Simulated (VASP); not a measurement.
# InBi (P4/nmm) in VASP: single point with r2SCAN

Aim: the single point of InBi with r2SCAN.

Program: VASP 6.6.1. These are calculated values, not measurements. Logs are shortened: lines on timing, memory, paths and dates and some standing lists are left out, and cuts for length are marked.

**1. The structure**

The structure is tetragonal, space group P4/nmm (No. 129). The conventional cell has a = 4.959 Å, b = 4.959 Å, c = 4.840 Å, α = 90.00°, β = 90.00°, γ = 90.00°. Around In (site symmetry -4m2) lie 4 Bi at 3.12 Å and 4 In at 3.51 Å. Bi (site symmetry 4mm) is surrounded by 4 In at 3.12 Å.

**2. Single point, r2SCAN**

Input file POSCAR:

```
InBi
1.0
    4.9589000000      0.0000000000      0.0000000000
    0.0000000000      4.9589000000      0.0000000000
    0.0000000000      0.0000000000      4.8396000000
In Bi
2 2
Direct
    0.0000000000      0.0000000000      0.0000000000
    0.5000000000      0.5000000000      0.0000000000
    0.0000000000      0.5000000000      0.3918000000
    0.5000000000      0.0000000000      0.6082000000
```

Input file INCAR.step1:

```
PREC     = Accurate       # precision mode
ENCUT    = 520            # plane-wave cutoff, eV
ISMEAR   = 0              # smearing method
SIGMA    = 0.1            # smearing width, eV
LREAL    = F              # projectors in reciprocal space
LASPH    = T              # aspherical terms in the spheres
NELM     = 100            # most SCF steps
NBANDS   = 36             # bands
GGA      = PE             # functional
ALGO     = Normal         # electronic algorithm
EDIFF    = 1E-4           # SCF threshold, eV
LWAVE    = T              # write WAVECAR
LCHARG   = F              # write CHGCAR
```

Input file INCAR.step2:

```
PREC     = Accurate       # precision mode
ENCUT    = 520            # plane-wave cutoff, eV
EDIFF    = 1E-6           # SCF threshold, eV
ISMEAR   = 0              # smearing method
SIGMA    = 0.1            # smearing width, eV
LREAL    = F              # projectors in reciprocal space
LASPH    = T              # aspherical terms in the spheres
NELM     = 100            # most SCF steps
ALGO     = Normal         # electronic algorithm
ISIF     = 2              # what is computed and relaxed
LWAVE    = F              # write WAVECAR
LCHARG   = F              # write CHGCAR
METAGGA  = R2SCAN         # meta-GGA
LMIXTAU  = T            
NBANDS   = 36             # bands
ISTART   = 1
```

Input file KPOINTS:

```
regular mesh
0
Gamma
  4 4 4
```

Potentials or basis: VASP PAW PBE potentials, release 64 (In_d, Bi_d).

The run is started by

```
$ cat potpaw_PBE.64/In_d/POTCAR potpaw_PBE.64/Bi_d/POTCAR > POTCAR
$ cp INCAR.step1 INCAR
$ mpirun -np 1 vasp_std > vasp.out
$ cp INCAR.step2 INCAR
$ mpirun -np 1 vasp_std > vasp.out
```

OUTCAR:

```text
PREC = Accurate
   ENCUT = 520
   EDIFF = 1E-6
   ISMEAR = 0
   LREAL = F
   LASPH = T
   NELM = 100
   ISIF = 2
   METAGGA = R2SCAN
   ISTART = 1

 ion  position               nearest neighbor table
   1  0.000  0.000  0.000-   3 3.12   4 3.12   3 3.12   4 3.12   2 3.51   2 3.51   2 3.51   2 3.51
                             4 3.85   4 3.85   3 3.85   3 3.85
   2  0.500  0.500  0.000-   3 3.12   4 3.12   4 3.12   3 3.12   1 3.51   1 3.51   1 3.51   1 3.51
                             4 3.85   4 3.85   3 3.85   3 3.85
   3  0.000  0.500  0.392-   1 3.12   2 3.12   1 3.12   2 3.12   4 3.66   4 3.66   4 3.66   4 3.66
                             2 3.85   1 3.85   2 3.85   1 3.85
   4  0.500  0.000  0.608-   1 3.12   2 3.12   2 3.12   1 3.12   3 3.66   3 3.66   3 3.66   3 3.66
                             1 3.85   2 3.85   1 3.85   2 3.85

  LATTYP: Found a simple tetragonal cell.
 ALAT       =     4.9589000000
 C/A-ratio  =     0.9759422453

  Lattice vectors:

 A1 = (   4.9589000000,   0.0000000000,   0.0000000000)
 A2 = (   0.0000000000,   4.9589000000,   0.0000000000)
 A3 = (   0.0000000000,   0.0000000000,   4.8396000000)

Analysis of symmetry for initial positions (statically):
=====================================================================
 Subroutine PRICEL returns:
 Original cell was already a primitive cell.

 Routine SETGRP: Setting up the symmetry group for a
 simple tetragonal supercell.

 Subroutine GETGRP returns: Found 16 space group operations
 (whereof  8 operations were pure point group operations)
 out of a pool of 16 trial point group operations.

The static configuration has the point symmetry D_2d.
 The point group associated with its full space group is D_4h.

Analysis of symmetry for dynamics (positions and initial velocities):
=====================================================================
 Subroutine PRICEL returns:
 Original cell was already a primitive cell.

 Routine SETGRP: Setting up the symmetry group for a
 simple tetragonal supercell.

 Subroutine GETGRP returns: Found 16 space group operations
 (whereof  8 operations were pure point group operations)
 out of a pool of 16 trial point group operations.

The dynamic configuration has the point symmetry D_2d.
 The point group associated with its full space group is D_4h.

 Subroutine INISYM returns: Found 16 space group operations
 (whereof  8 operations are pure point group operations),
 and found     1 'primitive' translations

----------------------------------------------------------------------------------------

                                     Primitive cell

  volume of cell :     119.0091

  direct lattice vectors                    reciprocal lattice vectors
     4.958900000  0.000000000  0.000000000     0.201657626  0.000000000  0.000000000
     0.000000000  4.958900000  0.000000000     0.000000000  0.201657626  0.000000000
     0.000000000  0.000000000  4.839600000     0.000000000  0.000000000  0.206628647

  length of vectors
     4.958900000  4.958900000  4.839600000     0.201657626  0.201657626  0.206628647

  position of ions in fractional coordinates (direct lattice)
     0.000000000  0.000000000  0.000000000
     0.500000000  0.500000000  0.000000000
     0.000000000  0.500000000  0.391800000
     0.500000000  0.000000000  0.608200000

  ion indices of the primitive-cell ions
   primitive index   ion index
                 1           1
                 2           2
                 3           3
                 4           4

----------------------------------------------------------------------------------------

 KPOINTS: regular mesh

Automatic generation of k-mesh.
 Grid dimensions read from file:
 generate k-points for:    4    4    4

 Generating k-lattice:

  Cartesian coordinates                     Fractional coordinates (reciprocal lattice)
     0.050414406  0.000000000  0.000000000     0.250000000  0.000000000  0.000000000
     0.000000000  0.050414406  0.000000000     0.000000000  0.250000000  0.000000000
     0.000000000  0.000000000  0.051657162     0.000000000  0.000000000  0.250000000

  Length of vectors
     0.050414406  0.050414406  0.051657162

  Shift w.r.t. Gamma in fractional coordinates (k-lattice)
     0.000000000  0.000000000  0.000000000

 Subroutine IBZKPT returns following result:
 ===========================================

 Found     18 irreducible k-points:

 Following reciprocal coordinates:
            Coordinates               Weight
  0.000000  0.000000  0.000000      1.000000
  0.250000  0.000000  0.000000      4.000000
  0.500000  0.000000  0.000000      2.000000
  0.250000  0.250000  0.000000      4.000000
  0.500000  0.250000  0.000000      4.000000
  0.500000  0.500000  0.000000      1.000000
[... 10 lines left out ...]
  0.500000  0.250000  0.500000      4.000000
  0.500000  0.500000  0.500000      1.000000
   k-points           NKPTS =     18   k-points in BZ     NKDIM =     18   number of bands    NBANDS=     36
   number of dos      NEDOS =    301   number of ions     NIONS =      4
   total plane-waves  NPLWV =  57600
   dimension x,y,z NGX =    40 NGY =   40 NGZ =   36
   dimension x,y,z NGXF=    80 NGYF=   80 NGZF=   72
   ions per type =               2   2
   NGX,Y,Z   is equivalent  to a cutoff of  13.41, 13.41, 12.37 a.u.
   NGXF,Y,Z  is equivalent  to a cutoff of  26.82, 26.82, 24.73 a.u.
 SYSTEM =  unknown system
   PREC   = accura    normal or accurate (medium, high low for compatibility)
   ISTART =      1    job   : 0-new  1-cont  2-samecut
   ICHARG =      0    charge: 1-file 2-atom 10-const
   ISPIN  =      1    spin polarized calculation?
   LNONCOLLINEAR =      F non collinear calculations
   LSORBIT =      F    spin-orbit coupling
   LASPH  =      T    aspherical Exc in radial PAW
   ENCUT  =  520.0 eV  38.22 Ry    6.18 a.u.   9.22  9.22  9.00*2*pi/ulx,y,z
   NELM   =    100;   NELMIN=  2; NELMDL=  0     # of ELM steps
   EDIFF  = 0.1E-05   stopping-criterion for ELM
   LREAL  =      F    real-space projection
   EDIFFG = 0.1E-04   stopping-criterion for IOM
   NSW    =      0    number of steps for IOM
   IBRION =     -1    ionic relax: 0-MD 1-quasi-New 2-CG
   NFREE  =      0    steps in history (QN), initial steepest desc. (CG)
   ISIF   =      2    stress and relaxation
   ISYM   =      2    0-nonsym 1-usesym 2-fastsym
   POTIM  = 0.5000    time-step for ionic-motion
   TEBEG  =    0.0;   TEEND  =   0.0 temperature during run
   PSTRESS=    0.0 pullay stress
   NELECT =      56.0000    total number of electrons
   NUPDOWN=      -1.0000    fix difference up-down
   EMIN   =  10.00;   EMAX   =-10.00  energy-range for DOS
   EFERMI =   0.00;   METHOD = LEGACY
   ISMEAR =     0;   SIGMA  =   0.10  broadening in eV -4-tet -1-fermi 0-gaus
   EFERMI_NEDOS =   21; number of points for ismear=-14 and -15
   IALGO  =     38    algorithm
   IMIX   =      4    mixing-type and parameters
     AMIX     =   0.40;   BMIX     =  1.00
     AMIX_MAG =   1.60;   BMIX_MAG =  1.00
  volume/ion in A,a.u.               =      29.75       200.78
  Fermi-wavevector in a.u.,A,eV,Ry     =   1.273339  2.406262 22.060388  1.621393
  Thomas-Fermi vector in A             =   2.406168
   LORBIT       =      0    0 simple, 1 ext, 2 COOP (PROOUT), +10 PAW based schemes
   METAGGA = R2SCAN    functional components
   LHFCALC =     F    Hartree Fock is set to
   AEXX    =    0.0000 exact exchange contribution
   IVDW    =     0    specifies the selected vdW correction
   LEPSILON=     F    determine dielectric tensor
   LRPA    =     F    only Hartree local field effects (RPA)
 non-spin polarized calculation
 Gauss-broadening in eV      SIGMA  =   0.10
  energy-cutoff  :      520.00
  volume of cell :      119.01
 maximum number of plane-waves:      3236
 NGX is ok and might be reduce to    40
   NGX = 19   NGY = 19   NGZ = 17

 number of electron      56.0000008 magnetization

 Free energy of the ion-electron system (eV)
  ---------------------------------------------------
  ext. energy  EPLUGINS =         0.00000000
  ---------------------------------------------------
  free energy    TOTEN  =      -162.19804021 eV

  energy without entropy =     -162.18621434  energy(sigma->0) =     -162.19212727

 E-fermi :   6.9700     XC(G=0): -10.7379

 val. band max:        6.9602496464   @ k =   0.2500   0.0000   0.0000
 cond. band min:       6.9794322540   @ k =   0.2500   0.0000   0.0000
 fundamental gap:      0.0191826077
 Fermi energy:         6.9700128728

 k-point     1 :       0.0000    0.0000    0.0000
  band No.  band energies     occupation
      1     -16.2836      2.00000
      2     -16.2652      2.00000
      3     -16.2123      2.00000
      4     -16.2123      2.00000
      5     -16.2118      2.00000
      6     -16.2118      2.00000
[... 28 lines left out ...]
     35      13.5762      0.00000
     36      13.6452      0.00000

 k-point     2 :       0.2500    0.0000    0.0000
  band No.  band energies     occupation
      1     -16.2734      2.00000
      2     -16.2556      2.00000
      3     -16.2245      2.00000
      4     -16.2226      2.00000
      5     -16.2191      2.00000
      6     -16.2123      2.00000
[... 28 lines left out ...]
     35      12.9408      0.00000
     36      13.6397      0.00000

 k-point     3 :       0.5000    0.0000    0.0000
  band No.  band energies     occupation
      1     -16.2481      2.00000
      2     -16.2481      2.00000
      3     -16.2366      2.00000
      4     -16.2366      2.00000
      5     -16.2232      2.00000
      6     -16.2232      2.00000
[... 28 lines left out ...]
     35      12.1553      0.00000
     36      12.1553      0.00000
[... 508 lines left out ...]
 k-point    17 :       0.5000    0.2500    0.5000
  band No.  band energies     occupation
      1     -16.2453      2.00000
      2     -16.2453      2.00000
      3     -16.2331      2.00000
      4     -16.2331      2.00000
      5     -16.2181      2.00000
      6     -16.2181      2.00000
[... 28 lines left out ...]
     35      13.7469      0.00000
     36      13.7469      0.00000

 k-point    18 :       0.5000    0.5000    0.5000
  band No.  band energies     occupation
      1     -16.2362      2.00000
      2     -16.2362      2.00000
      3     -16.2302      2.00000
      4     -16.2302      2.00000
      5     -16.2169      2.00000
      6     -16.2169      2.00000
[... 28 lines left out ...]
     35      14.3577      0.00000
     36      14.3577      0.00000

------------------------ aborting loop because EDIFF is reached ----------------------------------------

  FORCE on cell =-STRESS in cart. coord.  units (eV):
  Direction    XX          YY          ZZ          XY          YZ          ZX
  --------------------------------------------------------------------------------------
  -------------------------------------------------------------------------------------
  Total        0.8410434      0.8410434      0.4520151      0.0000000      0.0000000      0.0000000
  in kB       11.3226692     11.3226692      6.0853193      0.0000000      0.0000000      0.0000000
  external PRESSURE =       9.5768859 kB  Pullay stress =       0.0000000 kB

 VOLUME and BASIS-vectors are now :
 -----------------------------------------------------------------------------
  energy-cutoff  :      520.00
  volume of cell :      119.01
      direct lattice vectors                 reciprocal lattice vectors
     4.958900000  0.000000000  0.000000000     0.201657626  0.000000000  0.000000000
     0.000000000  4.958900000  0.000000000     0.000000000  0.201657626  0.000000000
     0.000000000  0.000000000  4.839600000     0.000000000  0.000000000  0.206628647

 POSITION                                       TOTAL-FORCE (eV/Angst)
 -----------------------------------------------------------------------------------
      0.00000      0.00000      0.00000         0.000000     -0.000000      0.000000
      2.47945      2.47945      0.00000        -0.000000      0.000000      0.000000
      0.00000      2.47945      1.89616        -0.000000      0.000000     -0.232347
      2.47945      0.00000      2.94344         0.000000     -0.000000      0.232347
 -----------------------------------------------------------------------------------
    total drift:                               -0.000000      0.000000      0.000000

  FREE ENERGIE OF THE ION-ELECTRON SYSTEM (eV)
  ---------------------------------------------------
  free  energy   TOTEN  =      -162.1980402111 eV

  energy  without entropy=     -162.1862143384  energy(sigma->0) =     -162.19212727
```

Wall time 5 min (1 thread of Intel Xeon Platinum 8259CL at 2.50GHz (Skylake/Cascade Lake), shared host); peak memory 0.27 GiB.

What came out:

- Free energy: -162.1980 eV
- Pressure: 1.0 GPa
- Largest force: 0.232 eV/Å
- Band gap on the k mesh: none (metal or under the smearing width)

Forces in eV/Å, atoms in the order of the input:
```
In   0.000  0.000  0.000
In   0.000  0.000  0.000
Bi   0.000  0.000 -0.232
Bi   0.000  0.000  0.232
```

Levels at points of the mesh, in eV from the Fermi level:
| k point | band 26 | band 27 | band 28 | band 29 | band 30 | band 31 |
| --- | --- | --- | --- | --- | --- | --- |
| (0.00, 0.00, 0.00) | -2.64 | -2.07 | 0.99 | 1.09 | 1.09 | 3.51 |
| (0.50, 0.00, 0.00) | -1.89 | -1.75 | -1.75 | 1.63 | 1.63 | 3.04 |
| (0.50, 0.50, 0.00) | -1.15 | 0.19 | 0.19 | 0.90 | 0.90 | 1.08 |
| (0.00, 0.00, 0.50) | -1.94 | -1.26 | -1.26 | -0.96 | 1.24 | 3.05 |
| (0.50, 0.00, 0.50) | -1.11 | -0.92 | -0.92 | 0.07 | 0.07 | 2.15 |
| (0.50, 0.50, 0.50) | -4.24 | -3.76 | -3.76 | 4.51 | 4.51 | 6.19 |

Caveat: the PAW data sets were made with another functional, which shifts forces and pressure a little; spin-orbit coupling is left out, which moves the levels of the heavy elements.
